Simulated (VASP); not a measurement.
# Mg3Sc (Pm-3m) in VASP: further runs, part 2 of 2

VASP 6.6.1. The steps go on from the part before.

## (4) Single point, r2SCAN

This run uses another cell than the first one, of 22.98 Å³/atom, 1.087 times its volume.

POSCAR

```
Mg3Sc
1.0
    4.5131440000      0.0000000000      0.0000000000
    0.0000000000      4.5131440000      0.0000000000
    0.0000000000      0.0000000000      4.5131440000
Mg Sc
3 1
Direct
    0.5000000000      0.5000000000      0.0000000000
    0.5000000000      0.0000000000      0.5000000000
    0.0000000000      0.5000000000      0.5000000000
    0.0000000000      0.0000000000      0.0000000000
```

INCAR.step1

```
SYSTEM = Mg3Sc
PREC = Accurate ; ENCUT = 520
ISMEAR = -1 ; SIGMA = 0.05
LREAL = .FALSE. ; LASPH = .TRUE.
NELM = 60 ; NBANDS = 16
GGA = PE ; ALGO = Normal
EDIFF = 1E-4 ; LWAVE = .TRUE.
LCHARG = .FALSE.
```

INCAR.step2

```
SYSTEM = Mg3Sc
PREC = Accurate ; ENCUT = 520
EDIFF = 1E-6 ; ISMEAR = -1
SIGMA = 0.05 ; LREAL = .FALSE.
LASPH = .TRUE. ; NELM = 60
ALGO = Normal ; ISIF = 2
LWAVE = .FALSE. ; LCHARG = .FALSE.
METAGGA = R2SCAN ; LMIXTAU = .TRUE.
NBANDS = 16 ; ISTART = 1
```

KPOINTS

```
regular mesh
0
G
  5 5 5
  0 0 0
```

Run with:

```sh
$ cat potpaw_PBE.64/Mg/POTCAR potpaw_PBE.64/Sc_sv/POTCAR > POTCAR
$ cp INCAR.step1 INCAR
$ mpirun -np 1 vasp_std > vasp.out
$ cp INCAR.step2 INCAR
$ mpirun -np 1 vasp_std > vasp.out
```

Run time: 3.2 min. Hardware: 1 thread of AMD EPYC 7R13, shared host; peak memory 0.19 GiB.

It converged, with:

```yaml
Free_energy: -23.9942 eV
Pressure: -0.5 GPa
```

Levels at points of the mesh, in eV from the Fermi level:
```tsv
k point	band 6	band 7	band 8	band 9	band 10	band 11
(0.00, 0.00, 0.00)	-0.77	-0.77	0.30	0.30	0.30	1.42
```

Caveat: the PAW data sets were made with another functional, which shifts forces and pressure a little.

## (5) Single point, r2SCAN

This run uses another cell than the first one, of 24.21 Å³/atom, 1.145 times its volume.

POSCAR

```
Mg3Sc
1.0
    4.5919921115      0.0000000000      0.0000000000
    0.0000000000      4.5919921115      0.0000000000
    0.0000000000      0.0000000000      4.5919921115
Mg Sc
3 1
Direct
    0.5000000000      0.5000000000      0.0000000000
    0.5000000000      0.0000000000      0.5000000000
    0.0000000000      0.5000000000      0.5000000000
    0.0000000000      0.0000000000      0.0000000000
```

INCAR.step1

```
  ALGO = Normal
  EDIFF = 1E-4
  ENCUT = 520
  GGA = PE
  ISMEAR = -1
  LASPH = True
  LCHARG = False
  LREAL = False
  LWAVE = True
  NBANDS = 16
  NELM = 80
  PREC = Accurate
  SIGMA = 0.05
```

INCAR.step2

```
  ALGO = Normal
  EDIFF = 1E-7
  ENCUT = 520
  ISIF = 2
  ISMEAR = -1
  ISTART = 1
  LASPH = True
  LCHARG = False
  LMIXTAU = True
  LREAL = False
  LWAVE = False
  METAGGA = R2SCAN
  NBANDS = 16
  NELM = 80
  PREC = Accurate
  SIGMA = 0.05
```

KPOINTS

```
k-points
0
Gamma
  5 5 5
```

Potentials or basis: VASP PAW PBE potentials, release 64 (Mg, Sc_sv).

Run with:

```sh
$ cat potpaw_PBE.64/Mg/POTCAR potpaw_PBE.64/Sc_sv/POTCAR > POTCAR
$ cp INCAR.step1 INCAR
$ mpirun -np 1 vasp_std > vasp.out
$ cp INCAR.step2 INCAR
$ mpirun -np 1 vasp_std > vasp.out
```

OUTCAR:

```text
EDIFF = 1E-7
   ENCUT = 520
   ISIF = 2
   ISMEAR = -1
   ISTART = 1
   LASPH = True
   LREAL = False
   METAGGA = R2SCAN
   NELM = 80
   PREC = Accurate

 ion  position               nearest neighbor table
   1  0.500  0.500  0.000-   2 3.25   3 3.25   4 3.25   2 3.25   3 3.25   2 3.25   4 3.25   2 3.25
                             3 3.25   4 3.25   3 3.25   4 3.25
   2  0.500  0.000  0.500-   1 3.25   3 3.25   4 3.25   1 3.25   4 3.25   1 3.25   3 3.25   1 3.25
                             3 3.25   4 3.25   4 3.25   3 3.25
[... 377 lines left out ...]
  Direction    XX          YY          ZZ          XY          YZ          ZX
  --------------------------------------------------------------------------------------
  -------------------------------------------------------------------------------------
  Total       -1.5586464     -1.5586464     -1.5586464      0.0000000      0.0000000     -0.0000000
  in kB      -25.7902044    -25.7902044    -25.7902044      0.0000000      0.0000000     -0.0000000
  external PRESSURE =     -25.7902044 kB  Pullay stress =       0.0000000 kB

 VOLUME and BASIS-vectors are now :
 -----------------------------------------------------------------------------
  energy-cutoff  :      520.00
  volume of cell :       96.83
      direct lattice vectors                 reciprocal lattice vectors
     4.591992111  0.000000000  0.000000000     0.217770409  0.000000000  0.000000000
     0.000000000  4.591992111  0.000000000     0.000000000  0.217770409  0.000000000
     0.000000000  0.000000000  4.591992111     0.000000000  0.000000000  0.217770409

 POSITION                                       TOTAL-FORCE (eV/Angst)
 -----------------------------------------------------------------------------------
      2.29600      2.29600      0.00000         0.000000      0.000000      0.000000
      2.29600      0.00000      2.29600         0.000000      0.000000      0.000000
      0.00000      2.29600      2.29600         0.000000      0.000000      0.000000
      0.00000      0.00000      0.00000         0.000000      0.000000      0.000000
 -----------------------------------------------------------------------------------
    total drift:                               -0.000000     -0.000000     -0.000000

  FREE ENERGIE OF THE ION-ELECTRON SYSTEM (eV)
  ---------------------------------------------------
  free  energy   TOTEN  =       -23.9461828752 eV

  energy  without entropy=      -23.9238907079  energy(sigma->0) =      -23.93503679
```

OSZICAR.step1:

```text
N       E                     dE             d eps       ncg     rms          rms(c)
DAV:   1     0.838676879953E+02    0.83868E+02   -0.61973E+03   320   0.849E+02
DAV:   2    -0.925563127701E+01   -0.93123E+02   -0.90612E+02   320   0.266E+02
DAV:   3    -0.119755901085E+02   -0.27200E+01   -0.26401E+01   488   0.455E+01
DAV:   4    -0.120268624142E+02   -0.51272E-01   -0.51159E-01   392   0.568E+00
DAV:   5    -0.120288623291E+02   -0.19999E-02   -0.19994E-02   496   0.109E+00    0.531E+00
DAV:   6    -0.109974918379E+02    0.10314E+01   -0.42208E+00   512   0.192E+01    0.150E+00
DAV:   7    -0.109510377224E+02    0.46454E-01   -0.26381E-01   504   0.446E+00    0.949E-01
DAV:   8    -0.109249215642E+02    0.26116E-01   -0.12859E-01   520   0.321E+00    0.520E-01
DAV:   9    -0.109221822022E+02    0.27394E-02   -0.79016E-02   504   0.291E+00    0.314E-01
DAV:  10    -0.109188938856E+02    0.32883E-02   -0.20735E-02   512   0.141E+00    0.774E-02
DAV:  11    -0.109187318730E+02    0.16201E-03   -0.68490E-04   504   0.245E-01    0.158E-02
DAV:  12    -0.109187229026E+02    0.89704E-05   -0.37230E-05   192   0.499E-02
   1 F= -.10918723E+02 E0= -.10906332E+02  d E =-.247826E-01
```

Wall time 3.4 min (1 thread of AMD EPYC 7R13, shared host); peak memory 0.19 GiB.

What came out:

* Free energy: -23.9462 eV
* Pressure: -2.6 GPa

Caveat: the PAW data sets were made with another functional, which shifts forces and pressure a little.

## (6) Single point, r2SCAN

This run uses another cell than the first one, of 24.82 Å³/atom, 1.174 times its volume.

POSCAR

```
Mg3Sc
1.0
    4.6304206103      0.0000000000      0.0000000000
    0.0000000000      4.6304206103      0.0000000000
    0.0000000000      0.0000000000      4.6304206103
Mg Sc
3 1
Direct
    0.5000000000      0.5000000000      0.0000000000
    0.5000000000      0.0000000000      0.5000000000
    0.0000000000      0.5000000000      0.5000000000
    0.0000000000      0.0000000000      0.0000000000
```

INCAR.step1

```
  PREC = Accurate
  ENCUT = 520
  ISMEAR = -1
  SIGMA = 0.05
  LREAL = F
  LASPH = T
  NELM = 80
  NBANDS = 16
  GGA = PE
  ALGO = Normal
  EDIFF = 1E-4
  LWAVE = T
  LCHARG = F
```

INCAR.step2

```
  PREC = Accurate
  ENCUT = 520
  EDIFF = 1E-7
  ISMEAR = -1
  SIGMA = 0.05
  LREAL = F
  LASPH = T
  NELM = 80
  ALGO = Normal
  ISIF = 2
  LWAVE = F
  LCHARG = F
  METAGGA = R2SCAN
  LMIXTAU = T
  NBANDS = 16
  ISTART = 1
```

KPOINTS

```
Automatic mesh
0
Gamma
  5 5 5
```

Potentials or basis: VASP PAW PBE potentials, release 64 (Mg, Sc_sv).

Run with:

```sh
$ cat potpaw_PBE.64/Mg/POTCAR potpaw_PBE.64/Sc_sv/POTCAR > POTCAR
$ cp INCAR.step1 INCAR
$ mpirun -np 1 vasp_std > vasp.out
$ cp INCAR.step2 INCAR
$ mpirun -np 1 vasp_std > vasp.out
```

Run time: 3.1 min. Hardware: 1 thread of AMD EPYC 7R13, shared host; peak memory 0.19 GiB.

The run converged. Its results:

```yaml
Free_energy: -23.9002 eV
Pressure: -3.4 GPa
```

Levels at points of the mesh, in eV from the Fermi level:
```csv
k point,band 6,band 7,band 8,band 9,band 10,band 11
"(0.00, 0.00, 0.00)",-0.72,-0.72,0.24,0.24,0.24,1.32
```

Caveat: the PAW data sets were made with another functional, which shifts forces and pressure a little.

## (7) Summary

```tsv
cell	gap on the mesh (eV)	pressure (GPa)
a = 4.389 Å, 4 atoms	none	3.8
a = 4.473 Å, 4 atoms	none	0.8
a = 4.513 Å, 4 atoms	none	-0.5
a = 4.592 Å, 4 atoms	none	-2.6
a = 4.630 Å, 4 atoms	none	-3.4
```

Alike in all rows: task single point; level r2SCAN; potentials or basis VASP PAW PBE potentials, release 64 (Mg, Sc_sv); no spin polarisation; k mesh 5 × 5 × 5; cutoff (eV) 520; smearing fermi-dirac 0.05 eV.

Caveats: the PAW data sets were made with another functional, which shifts forces and pressure a little.

Absolute energies hang on the potentials; compare differences alone.
